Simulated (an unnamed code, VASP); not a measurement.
## Two plane-wave programs on CsMg3

Contents of INCAR:

```
ALGO = Normal ; EDIFF = 1E-7
ENCUT = 520 ; GGA = PE
ISIF = 2 ; ISMEAR = -1
LASPH = True ; LCHARG = True
LELF = True ; LREAL = False
LVHAR = True ; LWAVE = False
NELM = 60 ; PREC = Accurate
SIGMA = 0.05
```

The input KPOINTS:

```
k-points
0
Gamma
  5 5 3
```

Contents of POSCAR:

```
CsMg3
1.0
    3.8276560800      0.0000000000      0.0000000000
    0.0000000000      4.9987721400      0.0000000000
    0.0000000000      0.0000000000      8.4345170000
Cs Mg
1 3
Direct
    0.5000000000      0.0000000000      0.1375930000
    0.5000000000      0.5000000000      0.7490380000
    0.0000000000      0.5000000000      0.4491800000
    0.0000000000      0.0000000000      0.6641890000
```

Contents of input.yaml:

```yaml
crystal:
  lattice:
    - [3.82765608, 0.0, 0.0]
    - [0.0, 4.99877214, 0.0]
    - [0.0, 0.0, 8.434517]
  atoms:
    - { symbol: Cs, position: [0.5, 0.0, 0.137593] }
    - { symbol: Mg, position: [0.5, 0.5, 0.749038] }
    - { symbol: Mg, position: [0.0, 0.5, 0.44918] }
    - { symbol: Mg, position: [0.0, 0.0, 0.664189] }
hamiltonian:
  xc: pbe
  pseudopotentials: { kind: paw }
kpoints:
  mp_grid: { grid: [5, 5, 3] }
scf:
  occupations: { method: fermi_dirac, width: 0.05 }
output:
  forces: true
  stress: true
  eigenvalues: true
```

Change from the starting cell: strain = 0.02.

Alike in both runs: task single point; functional PBE; k mesh 5 × 5 × 3; occupations fermi-dirac, width 0.05 eV; no spin polarisation.

```csv
,VASP,unnamed code
version,VASP 6.6.1,unnamed code
potentials or method,"VASP PAW PBE potentials, release 64 (Cs_sv, Mg)",unnamed-code PAW
plane-wave cutoff (eV),520,420
valence electrons in the cell,15,39
```

The unnamed code gave:

- gap on the k mesh at the Fermi level (eV): none
- pressure (GPa): -0.5
- largest component of the traceless stress (GPa): 0.90
- rms of the force components (eV/Å): 0.038

Q: Which values does VASP return?

A: gap on the k mesh at the Fermi level (eV): none; pressure (GPa): -0.6; largest component of the traceless stress (GPa): 0.89; rms of the force components (eV/Å): 0.041.

Atom by atom the forces differ by 0.003 eV/Å (rms over components). A gap of «none» marks a metal or a gap that the smearing closes. The two sets of potentials don't hold the same shells in valence.

Spin-orbit coupling is left out, which matters for the levels of Cs.

Run times:

- unnamed code: 3.9 s of wall time on 2 threads of an Arm Neoverse V1, started by `dft run input.yaml --threads 2 --pin off --max-ram 5632MiB --backend cpu --events-out ev --progress --plain --runs-dir out`.

Each time is that of a single run on a host shared with other jobs, which can slow it. A time includes anything else that the run computed. The unnamed code was a development build.
